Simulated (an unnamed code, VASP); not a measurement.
# CO2 in two plane-wave programs

One calculation is typed for both programs; each brings its own data sets. How far apart do they land? Of the first pair: The structure shown is the start of the unnamed-code relaxation below; VASP solves that cell, so the two are compared at the walk's first step.

Program: the unnamed code. Level of theory: plane waves, with VASP 6.6.1 beside it; RPBE. Results are calculated unless marked as measured.

### 1. The structure

Symmetry: I-42d, No. 122, tetragonal system. The conventional cell has a = 3.992 Å, b = 3.992 Å, c = 5.994 Å, α = 90.00°, β = 90.00°, γ = 90.00°. Nearest to C lie 4 O at 1.40 Å. O has 2 C at 1.40 Å nearest. Farther neighbours and most contacts between anions are not listed.

### 2. The unnamed code: relaxation, RPBE

The unnamed code runs on its default PAW (the set named soft_2) files.

The two programs are compared at the cell with which this relaxation starts, whose forces are those of its first step.

Contents of input.yaml:

```yaml
crystal:
  lattice:
    - [-1.9961872452, 1.9961872452, 2.9968099168]
    - [1.9961872452, -1.9961872452, 2.9968099168]
    - [1.9961872452, 1.9961872452, -2.9968099168]
  atoms:
    - { symbol: C, position: [0.75, 0.25, 0.5] }
    - { symbol: C, position: [0.0, 0.0, 0.0] }
    - { symbol: O, position: [0.7137375924, 0.125, 0.0887375924] }
    - { symbol: O, position: [0.0362624076, 0.625, 0.9112624076] }
    - { symbol: O, position: [0.375, 0.2862624076, 0.4112624076] }
    - { symbol: O, position: [0.875, 0.9637375924, 0.5887375924] }
kpoints:
  mp_grid: { grid: [8, 8, 8] }
hamiltonian:
  xc: rpbe
scf:
  occupations: { method: fixed }
output:
  forces: true
  stress: true
  eigenvalues: true
relax:
  adjacent_minimum: "off"
  f_tol: 0.001
  max_steps: 60
  cell: { stress_tol: 0.01, fix: [volume] }
```

Started as:

```bash
> dft run input.yaml --threads 8 --pin off --max-ram 14336MiB --backend cpu --events-out ev --progress --plain --runs-dir out
```

Numbers of over 12 decimals in the logs are rounded to 6 here.

The log of the run:

```text
Engine: dft, x86_64-unknown-linux-gnu
Pseudopotentials: kind: paw
Pseudopotential: C, paw, valence charge 4, recommended cutoff 420 eV (normal), C.paw
Pseudopotential: O, paw, valence charge 6, recommended cutoff 420 eV (normal), O.paw
Functional definition: RPBE
  parameter kappa = 0.804
  parameter beta = 0.066725
  exchange = rpbe_x(kappa = kappa, mu = beta*pi^2/3)
  correlation = pbe_c(beta = beta)
Crystal: 6 atoms, lattice volume = 47.766 Å³
Basis set: ecut = 420 eV, 919 PW (Γ), exchange–correlation on 60×60×60 points (8 copies of the dense FFT grid, shifted against one another)
Bands: 22, of which v1, the nominal top of the filled ones, is band 16 counted from 1 (15 counted from 0)
Symmetry: 8 space group operations
Space group: I-42d (ITA 122), of the structure as read, at distance tolerance 3.6e-5 Å
k-points: 59 of 512 (time reversal used)
Non-local potential: C, projectors of the file, l = 0: 2, l = 1: 2, l = 2: 1
Non-local potential: O, projectors of the file, l = 0: 2, l = 1: 2, l = 2: 1
PAW form: soft (Blöchl's): semilocal exchange-correlation on the pseudo side does not see the compensation charge
PAW frozen core: C, regenerated for the run's functional, and the local potential with it (the file was generated under x = pbe(κ = 0.804, μ = 0.219515), c = pbe(β = 0.066725))
PAW frozen core: O, regenerated for the run's functional, and the local potential with it (the file was generated under x = pbe(κ = 0.804, μ = 0.219515), c = pbe(β = 0.066725))
PAW one-centre angular grid: C, 110 points (default); XC on 64 Gauss nodes
PAW one-centre angular grid: O, 110 points (default); XC on 64 Gauss nodes
Initial density: superposition of atomic densities (neutral atoms: chi_scale 0, normalization atom), corrected by the library's trained network
Initial wavefunctions: pseudopotential atomic-orbital guess
Functional: x = rpbe, c = pbe(β = 0.066725)
SCF iter   1: F=—  HF=-2776.344996 eV  |F-HF|=—  |Δ(HF+E_count)|=         —  Δρ=8.77e-3  dr2=2.24e-2  ethr=1.77e-3  ⟨swp⟩=5.1  Hψ=5034  notcnv=0  defer=229
preconditioner: auto → none  [insulator: Δε(μ)=7.878 eV  Ē_g=18.958 eV  n_scr=14 (ndim 8)  ℏωp=30.4 eV  f_vac=0.048  ε∞_Penn≈3.6]
SCF iter   2: F=—  HF=-2776.344656 eV  |F-HF|=—  |Δ(HF+E_count)|=   3.40e-4  Δρ=4.41e-3  dr2=3.30e-3  ethr=7.00e-5  ⟨swp⟩=2.1  Hψ=2533  notcnv=0  defer=234
SCF iter   3: F=—  HF=-2776.344862 eV  |F-HF|=—  |Δ(HF+E_count)|=   2.06e-4  Δρ=1.96e-3  dr2=5.54e-4  ethr=1.03e-5  ⟨swp⟩=2.0  Hψ=2008  notcnv=0  defer=234
SCF iter   4: F=—  HF=-2776.345416 eV  |F-HF|=—  |Δ(HF+E_count)|=   5.54e-4  Δρ=4.19e-4  dr2=2.70e-5  ethr=1.73e-6  ⟨swp⟩=2.0  Hψ=1772  notcnv=0  defer=232
SCF iter   5: F=—  HF=-2776.345447 eV  |F-HF|=—  |Δ(HF+E_count)|=   3.12e-5  Δρ=5.28e-5  dr2=6.57e-7  ethr=8.43e-8  ⟨swp⟩=2.7  Hψ=2378  notcnv=0  defer=118
SCF iter   6: F=-2776.345448 eV  HF=-2776.345448 eV  |F-HF|=1.32e-8  |Δ(HF+E_count)|=   1.36e-6  Δρ=8.71e-6  dr2=2.65e-8  ethr=3.13e-10  ⟨swp⟩=10.9  Hψ=7225  notcnv=0
SCF 1 converged in 6 iterations: F = -2776.345448 eV  dr2 = 2.65e-8
  greatest PAW one-centre occupation: 0.868 electrons in one spin orbital (limit 2), on the O atom at site 5 (counted from 0), in its partial waves of l = 0
relax step   1: F+E_penalty+E_count = -2776.34544836 eV  Δ(F+E_penalty+E_count) = +0.000e0 eV  max|allowed force component| = 1.989e-1 eV/Å  Δτ_max = 0.0000 Å  P = +3.753 GPa  Ω = 47.766 Å³  fix = [volume]  reactions: volume +3.753 GPa  (6 SCF iters, dr2 threshold 1.00e-7 eV, accepted)
[...]
relax step   5: F+E_penalty+E_count = -2776.34916228 eV  Δ(F+E_penalty+E_count) = -3.796e-7 eV  max|allowed force component| = 1.177e-5 eV/Å  Δτ_max = 0.0000 Å  P = +2.072 GPa  Ω = 47.766 Å³  fix = [volume]  reactions: volume +2.072 GPa  (4 SCF iters, dr2 threshold 7.31e-10 eV, accepted)
[...]
relax step   6: F+E_penalty+E_count = -2776.34932492 eV  Δ(F+E_penalty+E_count) = -1.626e-4 eV  max|allowed force component| = 1.240e-5 eV/Å  Δτ_max = 0.0000 Å  P = +2.075 GPa  Ω = 47.766 Å³  fix = [volume]  reactions: volume +2.075 GPa  stress off target by 9.56e-2 GPa on what of the cell is left free  SCF on the basis re-selected at this cell (its energy is not comparable with the rows above)  (5 SCF iters)
[...]
relax step   7: F+E_penalty+E_count = -2776.34932183 eV  Δ(F+E_penalty+E_count) = +3.085e-6 eV  max|allowed force component| = 1.853e-4 eV/Å  Δτ_max = 0.0002 Å  P = +2.050 GPa  Ω = 47.766 Å³  energy of the carried Pulay correction = -1.632e-5 eV  fix = [volume]  reactions: volume +2.050 GPa  (3 SCF iters, dr2 threshold 2.28e-8 eV, accepted)
[...]
relax step   8: F+E_penalty+E_count = -2776.34940173 eV  Δ(F+E_penalty+E_count) = -7.990e-5 eV  max|allowed force component| = 1.415e-4 eV/Å  Δτ_max = 0.0000 Å  P = +2.050 GPa  Ω = 47.766 Å³  fix = [volume]  reactions: volume +2.050 GPa  stress off target by 8.28e-3 GPa on what of the cell is left free  SCF on the basis re-selected at this cell (its energy is not comparable with the rows above)  (5 SCF iters)
basis re-selected at this cell: Δ(F+E_penalty+E_count) = -7.990e-5 eV, ΔP = +0.000 GPa vs the last step (what re-selecting the basis moved, of the pressure what is left beyond the Pulay correction that the steps carried, after the strain that the cell walked since its last selection, with what the two solves' SCF thresholds leave and, on support functions, any second-order correction that the steps lacked; it is no m [...]
SCF converged after 5 iterations
Free energy (F): -2776.349402 eV
Harris-Foulkes:  -2776.349402 eV  (|F-HF|=4.55e-13)
Internal energy: -2776.349402 eV  (E = F + TS)
E sigma→0 (E₀):  -2776.349402 eV
Fermi energy:    4.898152 eV
--- Per-component energies (eV) ---
  E_band       = -116.268696
  E_kinetic    = 881.895964
  E_local      = -1784.674487  (includes V_loc(G=0)·N_el)
  E_nonlocal   = 239.235606
  E_hartree    = 596.564730
  E_xc         = -389.384264
  E_vxc        = -492.163364  (∫ρ·V_xc dr)
  E_paw        = -839.019247  (= ΣΔE_a)
  E_vpaw       = -153.701758  (= ΣTr[D̂ρ^β])
  E_aug_tail   = 0.009886  (compensation charges beyond the density's cutoff)
  E_ewald      = -1480.864355
  E_core_change = -0.113234  (= ΣΔE_core)
  E_smearing   = -0.000000  (= −TS)
  E_closure    = -0.000000  (closes the sum)
  Σ components = -2776.349402   (vs F -2776.349402, Δ=0.00e0)
--- Forces (eV/Å), atoms counted from 1 ---
  atom   1  C     -0.00000000     0.00000000     0.00000000
  atom   2  C     -0.00000000     0.00000000     0.00000000
  atom   3  O     -0.00000000    -0.00014147     0.00000000
  atom   4  O     -0.00000000     0.00014147     0.00000000
  atom   5  O      0.00014147     0.00000000     0.00000000
  atom   6  O     -0.00014147     0.00000000     0.00000000
  max |Σ_I F_I| component: 1.85e-16 eV/Å
--- Stress (GPa, compression-positive) ---
        2.045743       0.000000      -0.000000
       -0.000000       2.045743      -0.000000
        0.000000      -0.000000       2.058165
  P = ⅓ Tr σ = 2.0499 GPa (20.499 kbar)
--- Band table (eV; the first three rows and the last of 59) ---
  k-point 0: bands = [... 12 lower, 3.7478, 4.0435, 4.0435, 4.4802, 12.6659, 13.8398, 14.0767, 14.0767, ... 2 higher]
  k-point 1: bands = [... 12 lower, 3.8632, 3.8799, 3.9570, 4.3563, 12.7544, 13.9547, 14.2555, 14.2774, ... 2 higher]
  k-point 2: bands = [... 12 lower, 3.7550, 3.7650, 4.1797, 4.3336, 12.9305, 13.8823, 14.6772, 14.8335, ... 2 higher]
  k-point 58: bands = [... 12 lower, 2.0945, 2.0945, 4.8982, 4.8982, 13.8287, 13.8287, 15.3549, 15.3549, ... 2 higher]
--- Relaxed structure (6 steps of the walk, 6 accepted, 2 SCFs on fresh bases) ---
  F+E_penalty+E_count = -2776.34940173 eV   max|allowed force component| = 1.415e-4 eV/Å   (the final SCF, on the basis selected at the relaxed cell)
  cell:  # Å, volume = 47.7663 Å³
    - [-1.993251, 1.993251, 3.005646]
    - [1.993251, -1.993251, 3.005646]
    - [1.993251, 1.993251, -3.005646]
  atoms:
    - { symbol: C, position: [0.75, 0.250000, 0.500000] }
    - { symbol: C, position: [0, 0, 0] }
    - { symbol: O, position: [0.711256, 0.125000, 0.086256] }
    - { symbol: O, position: [0.038744, 0.625000, 0.913744] }
    - { symbol: O, position: [0.375, 0.288744, 0.413744] }
    - { symbol: O, position: [0.875000, 0.961256, 0.586256] }
```

It took 5.4 s on 8 threads of Intel Xeon Platinum 8488C (Sapphire Rapids), shared host; peak memory 0.54 GiB.

### 3. VASP: single point, RPBE, start cell, pair 1

The same cell, functional and mesh now go to VASP, with its own data sets.

Lines of VASP's logs that name or quote its potential files are left out.

Contents of INCAR:

```
SYSTEM = CO2
PREC = Accurate
ENCUT = 520
EDIFF = 1E-06
NELM = 120
ISMEAR = 0
SIGMA = 0.01
LREAL = .FALSE.
ALGO = Normal
GGA = RP
NBANDS = 22
LORBIT = 11
LWAVE = .FALSE.
LCHARG = .FALSE.
ISIF = 2
LASPH = .TRUE.
GGA_COMPAT = .FALSE.
EFERMI = MIDGAP
KPAR = 2
```

Contents of POSCAR:

```
CO2
1.0
   -1.9961870000      1.9961870000      2.9968100000
    1.9961870000     -1.9961870000      2.9968100000
    1.9961870000      1.9961870000     -2.9968100000
C O
2 4
Direct
    0.7500000000      0.2500000000      0.5000000000
    0.0000000000      0.0000000000      0.0000000000
    0.7137374697      0.1249997913      0.0887374279
    0.0362625303      0.6250002087      0.9112625721
    0.3750000418      0.2862623634      0.4112625721
    0.8750000418      0.9637374697      0.5887376784
```

Contents of KPOINTS:

```
Automatic mesh
0
Gamma
8 8 8
0 0 0
```

PAW data sets: C and O (PBE family, release 64).

Started as:

```bash
> mpirun -np 2 vasp_std
```

The log of the run:

```text
[banner, memory and clock lines left out]
running    2 mpi-ranks, on    1 nodes
 distrk:  each k-point on    1 cores,    2 groups
 distr:  one band on    1 cores,    1 groups

 POSCAR found type information on POSCAR C O
 POSCAR found :  2 types and       6 ions
|                                                                             |
|               ----> ADVICE to this user running VASP <----                  |
|                                                                             |
|     You enforced a specific xc type in the INCAR file but a different       |
|     [... a line on the potential file left out ...]
|     I HOPE YOU KNOW WHAT YOU ARE DOING!                                     |
|                                                                             |

 LDA part: xc-table for (Slater+PW92), standard interpolation
 POSCAR, INCAR and KPOINTS ok, starting setup
 FFT: planning ... GRIDC
 FFT: planning ... GRID_SOFT
 FFT: planning ... GRID
 WAVECAR not read
 entering main loop
       N       E                     dE             d eps       ncg     rms          rms(c)
DAV:   1     0.171457458843E+03    0.17146E+03   -0.18908E+04  2596   0.144E+03
DAV:   2    -0.359565541799E+02   -0.20741E+03   -0.20050E+03  3446   0.321E+02
DAV:   3    -0.438037773863E+02   -0.78472E+01   -0.78104E+01  3304   0.642E+01
DAV:   4    -0.438830106254E+02   -0.79233E-01   -0.79129E-01  3174   0.719E+00
DAV:   5    -0.438842836514E+02   -0.12730E-02   -0.12727E-02  3286   0.877E-01    0.131E+01
DAV:   6    -0.409170170041E+02    0.29673E+01   -0.88441E+00  3160   0.232E+01    0.535E+00
DAV:   7    -0.409391691596E+02   -0.22152E-01   -0.69683E-01  3142   0.633E+00    0.296E+00
DAV:   8    -0.409575813257E+02   -0.18412E-01   -0.81100E-02  2962   0.272E+00    0.508E-01
DAV:   9    -0.409567948239E+02    0.78650E-03   -0.17334E-02  3286   0.107E+00    0.193E-01
DAV:  10    -0.409573265375E+02   -0.53171E-03   -0.22373E-03  3154   0.386E-01    0.714E-02
DAV:  11    -0.409573256481E+02    0.88932E-06   -0.31921E-04  3262   0.140E-01    0.196E-02
DAV:  12    -0.409573476632E+02   -0.22015E-04   -0.39508E-05  3118   0.527E-02    0.574E-03
DAV:  13    -0.409573482238E+02   -0.56062E-06   -0.34764E-06  2938   0.145E-02
   1 F= -.40957348E+02 E0= -.40957348E+02  d E =0.000000E+00
```

Parts of OUTCAR (step 3):

```text
ion  position               nearest neighbor table
   1  0.750  0.250  0.500-   5 1.40   3 1.40   6 1.40   4 1.40
   2  0.000  0.000  0.000-   6 1.40   4 1.40   3 1.40   5 1.40
   3  0.714  0.125  0.089-   2 1.40   1 1.40
   4  0.036  0.625  0.911-   2 1.40   1 1.40
   5  0.375  0.286  0.411-   1 1.40   2 1.40
   6  0.875  0.964  0.589-   2 1.40   1 1.40

  LATTYP: Found a body centered tetragonal cell.
 ALAT       =     3.9923740000
 C/A-ratio  =     1.5012671659

 Subroutine GETGRP returns: Found  8 space group operations
 (whereof  4 operations were pure point group operations)

The static configuration has the point symmetry S_4 .
 The point group associated with its full space group is D_2d.

 Found     59 irreducible k-points:

   k-points           NKPTS =     59   k-points in BZ     NKDIM =     59   number of bands    NBANDS=     22

   dimension x,y,z NGX =    32 NGY =   32 NGZ =   32
   dimension x,y,z NGXF=    64 NGYF=   64 NGZF=   64

   ENCUT  =  520.0 eV  38.22 Ry    6.18 a.u.   7.66  7.66  7.66*2*pi/ulx,y,z

   NELECT =      32.0000    total number of electrons

 k-points in reciprocal lattice and weights: Automatic mesh
   0.00000000  0.00000000  0.00000000       0.002
   0.12500000  0.00000000 -0.00000000       0.016
   0.25000000  0.00000000 -0.00000000       0.016
   0.37500000  0.00000000  0.00000000       0.016
   0.50000000  0.00000000 -0.00000000       0.008
   0.12500000  0.12500000 -0.00000000       0.016
   0.25000000  0.12500000  0.00000000       0.031
   0.37500000  0.12500000 -0.00000000       0.031
   0.50000000  0.12500000 -0.00000000       0.031
[...]
-0.37500000 -0.37500000  0.37500000       0.004
   0.50000000  0.50000000  0.50000000       0.002

 average (electrostatic) potential at core
       1 -55.4921       2 -55.4922       3 -72.8093       4 -72.8093       5 -72.8093
       6 -72.8093

 E-fermi :   5.9651

 k-point     1 :       0.0000    0.0000    0.0000
  band No.  band energies     occupation
    ...
     12       0.9919      2.00000
     13       0.9919      2.00000
     14       1.2047      2.00000
     15       1.2047      2.00000
     16       1.6386      2.00000
     17       9.8365      0.00000
     18      11.1303      0.00000
     19      11.2567      0.00000
     20      11.2567      0.00000
     21      14.4603      0.00000
    ...

 k-point     2 :       0.1250    0.0000   -0.0000
  band No.  band energies     occupation
    ...
     12       0.7221      2.00000
     13       0.9414      2.00000
     14       1.1381      2.00000
     15       1.2790      2.00000
     16       1.5403      2.00000
     17       9.9584      0.00000
     18      11.1845      0.00000
     19      11.2930      0.00000
     20      11.5094      0.00000
     21      14.2341      0.00000
    ...

 k-point     3 :       0.2500    0.0000   -0.0000
  band No.  band energies     occupation
    ...
     12      -0.1048      2.00000
     13       0.6321      2.00000
     14       1.2190      2.00000
     15       1.3445      2.00000
     16       1.6788      2.00000
     17      10.1530      0.00000
     18      11.2539      0.00000
     19      11.3891      0.00000
     20      12.0761      0.00000
     21      14.0629      0.00000
    ...

  Total        1.5328386      1.5328386      1.3736747      0.0000000      0.0000000      0.0000000
  in kB       51.4144702     51.4144702     46.0757934      0.0000000      0.0000000      0.0000000
  external PRESSURE =      49.6349113 kB  Pullay stress =       0.0000000 kB

  energy-cutoff  :      520.00
  volume of cell :       47.77
      direct lattice vectors                 reciprocal lattice vectors
    -1.996187000  1.996187000  2.996810000     0.000000000  0.250477535  0.166844078
     1.996187000 -1.996187000  2.996810000     0.250477535  0.000000000  0.166844078
     1.996187000  1.996187000 -2.996810000     0.250477535  0.250477535  0.000000000

 POSITION                                       TOTAL-FORCE (eV/Angst)
 -----------------------------------------------------------------------------------
      0.00000      1.99619      1.49840        -0.000000      0.000000      0.000000
      0.00000      0.00000      0.00000        -0.000000      0.000000      0.000000
     -0.99809      1.35237      2.24761        -0.000000     -0.265485      0.000000
      2.99428      0.64382     -0.74920        -0.000000      0.265485     -0.000000
      0.64382      0.99809      0.74920         0.265485      0.000000     -0.000000
      1.35237      0.99809      3.74601        -0.265485      0.000000      0.000000
 -----------------------------------------------------------------------------------
    total drift:                                0.000251     -0.001074      0.001438

  FREE ENERGIE OF THE ION-ELECTRON SYSTEM (eV)
  ---------------------------------------------------
  free  energy   TOTEN  =       -40.9573482238 eV

  energy  without entropy=      -40.9573482238  energy(sigma->0) =      -40.95734822

 total charge
# of ion       s       p       d       tot
------------------------------------------
    1        0.796   1.546   0.000   2.343
    2        0.796   1.546   0.000   2.343
    3        1.571   3.622   0.000   5.193
    4        1.571   3.622   0.000   5.193
    5        1.571   3.622   0.000   5.193
    6        1.571   3.622   0.000   5.193
--------------------------------------------------
tot          7.878  17.579   0.000  25.457

[... 3 further parts left out ...]
```

The run ends at a pressure of 4.96 GPa, with forces up to 0.27 eV/Å.

### 4. Side by side

Known differences besides the potentials themselves: fixed occupations in the unnamed code, narrow Gaussian smearing in VASP; the cutoff is 420 eV in the unnamed code and 520 eV in VASP; the unnamed code makes its cores anew for this functional, VASP keeps those of its PBE data sets. Total energies have different zeros and are not compared.

Forces (eV/Å; atoms numbered as in POSCAR):

| atom | unnamed code x, y, z | VASP x, y, z |
| --- | --- | --- |
| C1 | 0.000, 0.000, 0.000 | 0.000, 0.000, 0.000 |
| C2 | 0.000, 0.000, 0.000 | 0.000, 0.000, 0.000 |
| O3 | 0.000, -0.199, 0.000 | 0.000, -0.265, 0.000 |
| O4 | 0.000, 0.199, 0.000 | 0.000, 0.265, 0.000 |
| O5 | 0.199, 0.000, 0.000 | 0.265, 0.000, 0.000 |
| O6 | -0.199, 0.000, 0.000 | -0.265, 0.000, 0.000 |

The forces differ by 31 meV/Å r.m.s., which is 25.1 % of the r.m.s. force of 0.125 eV/Å (both taken over all components).

### 5. The unnamed code: relaxation, RPBE

This run makes the geometry at which the two programs are then compared.

The structure compared here is the end of the unnamed-code relaxation.

This is the run of step 2 again, met here at its other cell.

(Part 1 of 2 ends here.)

[Lines on the potential files, build, host, timing and source positions are cut from VASP's logs without a mark.]

[Logs are printed without paths, hosts, clocks, repeated set-up lines and the standing remarks that a program may print on its own settings, such as how far it seeks lower states.]

[Hosts, paths, dates, database ids (printed as entryN), source tags and the programs' standing remarks are cut or masked in the printed files.]

[VASP runs that did not converge can be left out without a line of their own.]
